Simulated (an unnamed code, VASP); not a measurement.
# SnTe: VASP beside the unnamed code

One calculation is typed for both programs; each brings its own data sets. How far apart do they land? The cell is taken from a series of runs on this material, whose earlier steps may have relaxed, scaled, displaced or heated it; both programs get it as it stands.

Method: plane waves, with VASP 6.6.1 beside it; PBEsol, in the unnamed code.

## (1) Starting point

It takes space group F-43m (No. 216, cubic). The conventional cell has a = 7.154 Å, b = 7.154 Å, c = 7.154 Å, α = 90.00°, β = 90.00°, γ = 90.00°. Nearest to Sn lie 4 Te at 3.10 Å. Nearest to Te lie 4 Sn at 3.10 Å. Farther neighbours and most contacts between anions are not listed.

Coordinates:

```cif
data_structure
_symmetry_space_group_name_H-M 'F-43m'
_symmetry_Int_Tables_number 216
_cell_length_a 7.1535
_cell_length_b 7.1535
_cell_length_c 7.1535
_cell_angle_alpha 90.000
_cell_angle_beta 90.000
_cell_angle_gamma 90.000
_cell_volume 366.07
loop_
_atom_site_label
_atom_site_type_symbol
_atom_site_symmetry_multiplicity
_atom_site_Wyckoff_symbol
_atom_site_fract_x
_atom_site_fract_y
_atom_site_fract_z
_atom_site_occupancy
Sn1 Sn 4 a 0.00000 0.00000 0.00000 1
Te1 Te 4 c 0.25000 0.25000 0.25000 1
```

## (2) VASP: zone-centre phonons, PBEsol

Second derivatives magnify differences that forces hide, and they need a tight electronic threshold.

Lines of VASP's logs that name or quote its potential files are left out.

The input, INCAR:

```
SYSTEM = SnTe
PREC = Accurate
ENCUT = 500
EDIFF = 1E-08
NELM = 120
ISMEAR = 1
SIGMA = 0.2
LREAL = .FALSE.
ALGO = Normal
GGA = PS
NBANDS = 16
LORBIT = 11
LWAVE = .FALSE.
LCHARG = .FALSE.
ISIF = 2
IBRION = 8
LASPH = .TRUE.
GGA_COMPAT = .FALSE.
KPAR = 2
```

The input, POSCAR:

```
SnTe
1.0
    0.0000000000      3.5767646027      3.5767646027
    3.5767646027      0.0000000000      3.5767646027
    3.5767646027      3.5767646027      0.0000000000
Sn Te
1 1
Direct
    0.0000000000      0.0000000000      0.0000000000
    0.7500000000      0.7500000000      0.7500000000
```

The input, KPOINTS:

```
Automatic mesh
0
Gamma
12 12 12
0 0 0
```

PAW data sets: Sn_d and Te (PBE family, release 64).

Started as:

```sh
mpirun -np 2 vasp_std
```

Numbers of over 12 decimals in the logs are rounded to 6 here.

What it wrote:

```text
[banner, memory and clock lines left out]
running    2 mpi-ranks, on    1 nodes
 distrk:  each k-point on    1 cores,    2 groups
 distr:  one band on    1 cores,    1 groups

 POSCAR found type information on POSCAR SnTe
 POSCAR found :  2 types and       2 ions
|                                                                             |
|               ----> ADVICE to this user running VASP <----                  |
|                                                                             |
|     You enforced a specific xc type in the INCAR file but a different       |
|     [... a line on the potential file left out ...]
|     I HOPE YOU KNOW WHAT YOU ARE DOING!                                     |
|                                                                             |

 LDA part: xc-table for (Slater+PW92), standard interpolation
 POSCAR, INCAR and KPOINTS ok, starting setup
 FFT: planning ... GRIDC
 FFT: planning ... GRID_SOFT
 FFT: planning ... GRID
 WAVECAR not read
 entering main loop
       N       E                     dE             d eps       ncg     rms          rms(c)
DAV:   1     0.119169086885E+03    0.11917E+03   -0.91328E+03  2304   0.123E+03
DAV:   2     0.275965588025E+01   -0.11641E+03   -0.11421E+03  2448   0.306E+02
DAV:   3    -0.746133435363E+01   -0.10221E+02   -0.10160E+02  2984   0.883E+01
DAV:   4    -0.774696492459E+01   -0.28563E+00   -0.28562E+00  2760   0.160E+01
DAV:   5    -0.775868165173E+01   -0.11717E-01   -0.11717E-01  3400   0.289E+00    0.479E+00
DAV:   6    -0.762417775167E+01    0.13450E+00   -0.34277E-01  2952   0.319E+00    0.312E+00
DAV:   7    -0.761822958914E+01    0.59482E-02   -0.77157E-02  2544   0.113E+00    0.105E+00
DAV:   8    -0.761814991714E+01    0.79672E-04   -0.10091E-02  2760   0.706E-01    0.229E-01
DAV:   9    -0.761854418142E+01   -0.39426E-03   -0.23040E-03  2744   0.308E-01    0.513E-02
DAV:  10    -0.761864137463E+01   -0.97193E-04   -0.40352E-04  2912   0.124E-01    0.407E-02
DAV:  11    -0.761876115205E+01   -0.11978E-03   -0.23541E-04  2568   0.690E-02    0.422E-02
DAV:  12    -0.761875901762E+01    0.21344E-05   -0.10318E-05  2952   0.162E-02    0.176E-02
DAV:  13    -0.761875997479E+01   -0.95717E-06   -0.36099E-06  2632   0.824E-03    0.411E-03
DAV:  14    -0.761876007667E+01   -0.10188E-06   -0.23818E-07  3064   0.470E-03    0.476E-03
DAV:  15    -0.761876014421E+01   -0.67542E-07   -0.46249E-08  2576   0.954E-04    0.360E-03
DAV:  16    -0.761876021491E+01   -0.70693E-07   -0.14114E-08  2296   0.745E-04    0.314E-04
DAV:  17    -0.761876021686E+01   -0.19527E-08   -0.96215E-10  1592   0.193E-04
   1 F= -.76187602E+01 E0= -.76194208E+01  d E =0.198184E-02
 Linear response reoptimize wavefunctions to high precision
DAV:   1    -0.761876021396E+01    0.28972E-08   -0.28328E-10  1992   0.195E-04
DAV:   2    -0.761876021402E+01   -0.55024E-10   -0.61622E-11  1272   0.615E-05
 Linear response DOF=           2
 Linear response progress:
  Degree of freedom:   1/  2
       N       E                     dE             d eps       ncg     rms          rms(c)
RMM:   1    -0.217843764189E+00   -0.21784E+00    0.27897E-01 10773   0.106E+01
RMM:   2    -0.222656235674E+00   -0.48125E-02   -0.15242E-02 16233   0.928E-01    0.591E-02
RMM:   3    -0.222660835182E+00   -0.45995E-05   -0.13522E-03 17699   0.272E-01    0.265E-02
RMM:   4    -0.222517163340E+00    0.14367E-03   -0.10571E-04 17863   0.789E-02    0.122E-02
RMM:   5    -0.222501393775E+00    0.15770E-04   -0.79495E-06 17499   0.249E-02    0.575E-03
RMM:   6    -0.222498620588E+00    0.27732E-05   -0.10491E-06 16901   0.934E-03    0.117E-03
RMM:   7    -0.222507205215E+00   -0.85846E-05    0.60456E-07 17629   0.325E-03    0.327E-04
RMM:   8    -0.222506096351E+00    0.11089E-05    0.59102E-07 18073   0.126E-03    0.139E-04
RMM:   9    -0.222505303121E+00    0.79323E-06    0.19666E-07 18264   0.511E-04    0.214E-05
RMM:  10    -0.222505280457E+00    0.22664E-07    0.20247E-07 19292   0.192E-04    0.131E-05
RMM:  11    -0.222505472548E+00   -0.19209E-06    0.10621E-07 18932   0.804E-05    0.246E-06
RMM:  12    -0.222505490453E+00   -0.17905E-07    0.69517E-08 18848   0.402E-05    0.142E-06
RMM:  13    -0.222505473785E+00    0.16668E-07    0.42141E-08 19337   0.224E-05    0.812E-07
RMM:  14    -0.222505474772E+00   -0.98712E-09    0.27472E-08 15781   0.140E-05    0.464E-07
 first order change of Fermi-energy   0.18638E-03
 force on displaced ion       1 direction 1 :  -2.494  -0.000  -0.000
 Linear response progress:
  Degree of freedom:   2/  2
       N       E                     dE             d eps       ncg     rms          rms(c)
RMM:   1    -0.504167211960E-01   -0.50417E-01    0.65994E-02 18460   0.939E-01
RMM:   2    -0.501883954075E-01    0.22833E-03   -0.28042E-03 15750   0.271E-01    0.531E-02
RMM:   3    -0.502971116817E-01   -0.10872E-03   -0.18702E-04 17507   0.765E-02    0.281E-02
RMM:   4    -0.504156376460E-01   -0.11853E-03   -0.35281E-05 17396   0.345E-02    0.609E-03
RMM:   5    -0.504235575388E-01   -0.79199E-05   -0.35397E-06 17755   0.849E-03    0.219E-03
RMM:   6    -0.504176885875E-01    0.58690E-05   -0.26412E-07 17295   0.248E-03    0.629E-04
RMM:   7    -0.504167849755E-01    0.90361E-06    0.12901E-08 17371   0.816E-04    0.274E-04
RMM:   8    -0.504168186716E-01   -0.33696E-07   -0.18422E-08 16793   0.474E-04    0.687E-05
RMM:   9    -0.504166979320E-01    0.12074E-06   -0.52534E-09 18093   0.131E-04    0.377E-05
RMM:  10    -0.504168448901E-01   -0.14696E-06   -0.10205E-07 17566   0.539E-05    0.105E-05
RMM:  11    -0.504168692196E-01   -0.24330E-07   -0.12485E-08 19396   0.168E-05    0.601E-06
RMM:  12    -0.504168661902E-01    0.30294E-08    0.15393E-08 17400   0.723E-06    0.135E-06
 first order change of Fermi-energy  -0.12787E-03
 force on displaced ion       2 direction 1 :  -2.453   0.000   0.000
 Linear response finished
```

Parts of OUTCAR (step 2):

```text
ion  position               nearest neighbor table
   1  0.000  0.000  0.000-   2 3.10   2 3.10   2 3.10   2 3.10
   2  0.750  0.750  0.750-   1 3.10   1 3.10   1 3.10   1 3.10

  LATTYP: Found a face centered cubic cell.
 ALAT       =     7.1535292054

 Subroutine GETGRP returns: Found 24 space group operations
 (whereof 24 operations were pure point group operations)

The static configuration has the point symmetry T_d .

 Found     72 irreducible k-points:

   k-points           NKPTS =     72   k-points in BZ     NKDIM =     72   number of bands    NBANDS=     16

   dimension x,y,z NGX =    40 NGY =   40 NGZ =   40
   dimension x,y,z NGXF=    80 NGYF=   80 NGZF=   80

   ENCUT  =  500.0 eV  36.75 Ry    6.06 a.u.   9.22  9.22  9.22*2*pi/ulx,y,z

   NELECT =      20.0000    total number of electrons

 k-points in reciprocal lattice and weights: Automatic mesh
   0.00000000  0.00000000  0.00000000       0.001
   0.08333333  0.00000000  0.00000000       0.005
   0.16666667  0.00000000  0.00000000       0.005
   0.25000000  0.00000000  0.00000000       0.005
   0.33333333  0.00000000  0.00000000       0.005
   0.41666667  0.00000000  0.00000000       0.005
   0.50000000  0.00000000  0.00000000       0.002
   0.08333333  0.08333333  0.00000000       0.003
   0.16666667  0.08333333  0.00000000       0.014
[...]
-0.33333333  0.50000000  0.16666667       0.007
  -0.25000000  0.50000000  0.25000000       0.003

 average (electrostatic) potential at core
       1-103.8521       2 -90.8610

  Total       -0.4157125     -0.4157125     -0.4157125      0.0000000     -0.0000000     -0.0000000
  in kB       -7.2778413     -7.2778413     -7.2778413      0.0000000     -0.0000000     -0.0000000
  external PRESSURE =      -7.2778413 kB  Pullay stress =       0.0000000 kB

  energy-cutoff  :      500.00
  volume of cell :       91.52
      direct lattice vectors                 reciprocal lattice vectors
     0.000000000  3.576764603  3.576764603    -0.139791140  0.139791140  0.139791140
     3.576764603  0.000000000  3.576764603     0.139791140 -0.139791140  0.139791140
     3.576764603  3.576764603  0.000000000     0.139791140  0.139791140 -0.139791140

 POSITION                                       TOTAL-FORCE (eV/Angst)
 -----------------------------------------------------------------------------------
      0.00000      0.00000      0.00000        -0.000000     -0.000000     -0.000000
      5.36515      5.36515      5.36515         0.000000      0.000000      0.000000
 -----------------------------------------------------------------------------------
    total drift:                                0.000000      0.000000      0.000000

 Eigenvectors and eigenvalues of the dynamical matrix
 ----------------------------------------------------

   1 f  =    3.135652 THz    19.701880 2PiTHz  104.594077 cm-1    12.968007 meV
             X         Y         Z           dx          dy          dz
      0.000000  0.000000  0.000000    -0.000000    0.722592    0.000000
      5.365147  5.365147  5.365147     0.000000   -0.691275    0.000000

   2 f  =    3.135652 THz    19.701880 2PiTHz  104.594077 cm-1    12.968007 meV
             X         Y         Z           dx          dy          dz
      0.000000  0.000000  0.000000     0.722592    0.000000    0.000000
      5.365147  5.365147  5.365147    -0.691275    0.000000    0.000000

   3 f  =    3.135652 THz    19.701880 2PiTHz  104.594077 cm-1    12.968007 meV
             X         Y         Z           dx          dy          dz
      0.000000  0.000000  0.000000     0.000000    0.000000   -0.722592
      5.365147  5.365147  5.365147     0.000000   -0.000000    0.691275

   4 f/i=    0.012843 THz     0.080692 2PiTHz    0.428383 cm-1     0.053113 meV
             X         Y         Z           dx          dy          dz
      0.000000  0.000000  0.000000    -0.388864    0.541380   -0.183175
      5.365147  5.365147  5.365147    -0.406481    0.565906   -0.191473

   5 f/i=    0.012843 THz     0.080692 2PiTHz    0.428383 cm-1     0.053113 meV
             X         Y         Z           dx          dy          dz
      0.000000  0.000000  0.000000     0.188946   -0.087320   -0.659193
      5.365147  5.365147  5.365147     0.197506   -0.091276   -0.689057

   6 f/i=    0.012843 THz     0.080692 2PiTHz    0.428383 cm-1     0.053113 meV
             X         Y         Z           dx          dy          dz
      0.000000  0.000000  0.000000     0.539393    0.420884    0.098855
      5.365147  5.365147  5.365147     0.563829    0.439952    0.103333

 ELASTIC MODULI CONTR FROM IONIC RELAXATION (kBar)
 Direction    XX          YY          ZZ          XY          YZ          ZX
 --------------------------------------------------------------------------------
 XX          -0.0000     -0.0000     -0.0000     -0.0000      0.0000     -0.0000
 YY          -0.0000     -0.0000     -0.0000     -0.0000     -0.0000      0.0000
 ZZ          -0.0000     -0.0000     -0.0000      0.0000     -0.0000     -0.0000
 XY          -0.0000     -0.0000      0.0000   -116.1035      0.0000      0.0000
 YZ           0.0000     -0.0000     -0.0000      0.0000   -116.1035      0.0000
 ZX          -0.0000      0.0000     -0.0000      0.0000      0.0000   -116.1035
 --------------------------------------------------------------------------------
```

[end of part 1 of 2]

[Lines on the potential files, build, host, timing and source positions are cut from VASP's logs without a mark.]

[Logs are printed without paths, hosts, clocks, repeated set-up lines and the standing remarks that a program may print on its own settings, such as how far it seeks lower states.]

[Hosts, paths, dates, database ids (printed as entryN), source tags and the programs' standing remarks are cut or masked in the printed files.]

[VASP runs that did not converge can be left out without a line of their own.]
